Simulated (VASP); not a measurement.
**Shielding tensors and field gradients of CaBr2**

What are the shielding tensors of CaBr2? The cell has space group Pnnm. The start is a cell from a database of measured crystal structures.

Method: LDA; plane waves and PAW (Br, Ca_sv), in the first sound run; inputs show where later runs differ, in VASP 6.6.1.

Most raw output is cut from this account.

The database entry behind the starting cell differs from later determinations by our own check (inner coordinates taken from another compound), so it need not match the best structure at ambient conditions.

## Step 1: The structure

Symmetry: Pnnm, No. 58, orthorhombic system. Conventional cell: a = 6.584 Å, b = 6.871 Å, c = 4.342 Å, α = 90.00°, β = 90.00°, γ = 90.00°. Br has 3 Ca at 2.87 to 2.89 Å nearest. Nearest to Ca lie 6 Br at 2.87 to 2.89 Å. Farther neighbours and most contacts between anions are not listed.

Coordinates:

```
Br Ca
1.0
     6.58400    0.00000    0.00000
     0.00000    6.87100    0.00000
     0.00000    0.00000    4.34200
Br Ca
4 2
Direct
  0.22500 0.82500 0.50000
  0.77500 0.17500 0.50000
  0.72500 0.67500 0.00000
  0.27500 0.32500 0.00000
  0.50000 0.50000 0.50000
  0.00000 0.00000 0.00000
```

## Step 2: Ground state

A ground-state run shows first whether the cell has a gap, which the response steps need; its size sets how fine their mesh has to be.

Contents of INCAR:

```
SYSTEM = CaBr2
PREC = Accurate
ENCUT = 400
EDIFF = 1E-07
NELM = 100
ISMEAR = 0
SIGMA = 0.01
LREAL = .FALSE.
ALGO = Normal
GGA = CA
NBANDS = 30
LORBIT = 11
LWAVE = .FALSE.
LCHARG = .FALSE.
KPAR = 4
```

Contents of POSCAR:

```
CaBr2
1.0
    6.5840000000      0.0000000000      0.0000000000
    0.0000000000      6.8710000000      0.0000000000
    0.0000000000      0.0000000000      4.3420000000
Br Ca
4 2
Direct
    0.2250000000      0.8250000000      0.5000000000
    0.7750000000      0.1750000000      0.5000000000
    0.7250000000      0.6750000000      0.0000000000
    0.2750000000      0.3250000000      0.0000000000
    0.5000000000      0.5000000000      0.5000000000
    0.0000000000      0.0000000000      0.0000000000
```

Contents of KPOINTS:

```
Automatic mesh
0
Gamma
3 3 5
0 0 0
```

The projector-augmented-wave data sets are Br and Ca_sv (PBE family, release 64).

The run is started by

```bash
mpirun -np 4 vasp_std
```

Run time: 16 s. Hardware: 4 MPI ranks of AMD EPYC 7R43, shared host; peak memory 0.7 GiB; 60 s of CPU time.

The gap is read on the k-mesh alone, so it is an upper bound where the band edges lie off the mesh. The PAW data sets were made with PBE, though LDA sets exist; this is a small mismatch.

A gap read on the k-mesh alone can miss the band edges.

Numbers from this step:

* free energy (TOTEN): -25.35 eV
* Fermi energy: -0.5867 eV
* pressure: -1.878 GPa
* gap on the k-mesh: 4.287 eV
* least direct gap on the k-mesh: 4.287 eV

The cell has a gap of 4.29 eV on this mesh. Spin-orbit coupling is left out, which can shift or reorder these edges. Forces of up to 0.11 eV/Å remain in these settings, with PBE data sets under LDA.

## Step 3: Shielding tensors

This step: chemical shifts by linear response (GIPAW), LDA; plane waves and PAW (Br, Ca_sv) (VASP 6.6.1).

LCHIMAG computes the induced currents by linear response. It needs tightly converged orbitals and a cutoff well above the default; LEFG adds the field gradients at no cost.

Contents of INCAR:

```
SYSTEM = CaBr2
PREC = Accurate
ENCUT = 380
EDIFF = 1E-09
NELM = 100
ISMEAR = 0
SIGMA = 0.01
LREAL = .FALSE.
ALGO = Normal
GGA = CA
NBANDS = 30
LWAVE = .FALSE.
LCHARG = .FALSE.
KPAR = 4
LCHIMAG = .TRUE.
LEFG = .TRUE.
DQ = 0.001
ICHIBARE = 1
LNMR_SYM_RED = .TRUE.
```

POSCAR is that of step 2.

Contents of KPOINTS:

```
Automatic mesh
0
Gamma
4 4 6
0 0 0
```

PAW data sets: Br and Ca_sv (LDA family, release 64).

The run is started by

```bash
mpirun -np 4 vasp_std
```

It took 19 min on 4 MPI ranks; peak memory 2.9 GiB.

The atoms bear forces, and field gradients depend strongly on their positions.

This step gave:

```yaml
free_energy_toten: -25.16 eV
fermi_energy: -0.4085 eV
pressure: -1.897 GPa
gap_on_the_k_mesh: 4.297 eV
least_direct_gap_on_the_k_mesh: 4.297 eV
```

Valence and core; the G = 0 term is that of a spherical sample. NMR shielding, by row:

```csv
atom,isotropic shielding (ppm),span (ppm),skew,isotropic shielding without the G = 0 term (ppm)
Br1,2122,434.1,0.1009,2112
Br2,2122,434.1,0.1009,2112
Br3,2122,434.1,0.1009,2112
Br4,2122,434.1,0.1009,2112
Ca5,956.9,39.03,-0.6331,947.1
Ca6,956.9,39.03,-0.6331,947.1
```

Electric field gradients, by row:

```csv
atom,Vxx (V/Å²),Vyy (V/Å²),Vzz (V/Å²),asymmetry
Br1,84.58,28.57,-113.2,0.495
Br2,84.58,28.57,-113.2,0.495
Br3,84.58,28.57,-113.2,0.495
Br4,84.58,28.57,-113.2,0.495
Ca5,-4.341,-0.181,4.522,0.92
Ca6,-4.341,-0.181,4.522,0.92
```

## Step 4: Results

| Property | Result |
| --- | --- |
| Br, isotropic shielding | 2121.6 ppm |
| Ca, isotropic shielding | 956.9 ppm |

**Reading.** At LDA the isotropic shieldings are Br 2121.6 ppm; Ca 956.9 ppm. The widest tensor is that of Br1, with a span (largest less smallest principal value) of 434 ppm. The largest field gradient is Vzz = -113 V/Å² at Br1. Shifts were not obtained, since a shift is the shielding of a reference compound, computed alike, less these values. The G = 0 term is the part set by the sample's shape, taken here for a sphere. Spin-orbit effects on the shifts of and near heavy atoms are left out. Semilocal functionals put the empty Ca 3d states too low, a known bias of shieldings near Ca. No finer mesh was run. The cell has space group Pnnm. The atoms weren't relaxed and carry forces of up to 0.11 eV/Å at LDA in the first shielding run, so the numbers belong to the given coordinates, and a relaxation would change them.

[Lines on the potential files, build, host, timing and source positions are cut from VASP's logs without a mark.]

[Logs are printed without paths, hosts, clocks, repeated set-up lines and the standing remarks that a program may print on its own settings, such as how far it seeks lower states.]

[Hosts, paths, dates, database ids (printed as entryN), source tags and the programs' standing remarks are cut or masked in the printed files.]
